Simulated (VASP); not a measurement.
Sr3Mg: single point with PBEsol

Sr3Mg:

```
Sr Mg
1.0
     4.20784    0.00000    0.00000
    -2.10392    3.64409    0.00000
     0.00000    0.00000   12.37335
Sr Mg
3 1
Direct
  0.66689 0.33165 0.00083
  0.99777 0.99719 0.28428
  0.99906 0.00234 0.71478
  0.67730 0.34112 0.50040
```

```json
{
  "Program": "VASP 6.6.1",
  "Task": "single point",
  "Functional": "PBEsol",
  "Potentials or basis": "VASP PAW PBE potentials, release 64 (Sr_sv, Mg)",
  "Cutoff": "600 eV",
  "k mesh": "4 × 4 × 1",
  "Occupations": "fermi-dirac, width 0.1 eV",
  "Spin": "no spin polarisation"
}
```

The pressure is -0.5 GPa. The largest force is 0.074 eV/Å.

Forces in eV/Å, atoms in the order of the input:
```
Sr  -0.003  0.002 -0.021
Sr   0.016  0.019 -0.031
Sr   0.020  0.008  0.071
Mg  -0.033 -0.028 -0.019
```

Stress tensor (GPa, compression positive):
```
-0.29 -0.06  0.01
-0.06 -0.20 -0.01
 0.01 -0.01 -1.00
```

Levels at points of the mesh, in eV from the Fermi level:
```tsv
k point	band 14	band 15	band 16	band 17	band 18	band 19
(0.00, 0.00, 0.00)	-2.96	-2.76	-0.76	0.23	1.74	2.05
(0.50, 0.00, 0.00)	-1.38	-0.75	-0.69	0.10	0.15	0.47
(0.00, 0.50, 0.00)	-1.39	-0.75	-0.67	0.11	0.15	0.47
(0.50, 0.50, 0.00)	-1.39	-0.76	-0.67	0.11	0.16	0.47
```

It took 89 s on 1 thread of Intel(R) Xeon(R) Processor (Emerald Rapids) (shared host), peak memory 0.36 GiB.

Caveat: the k points lie up to 0.51 Å⁻¹ apart; the PAW data sets were made with another functional, which shifts forces and pressure a little.
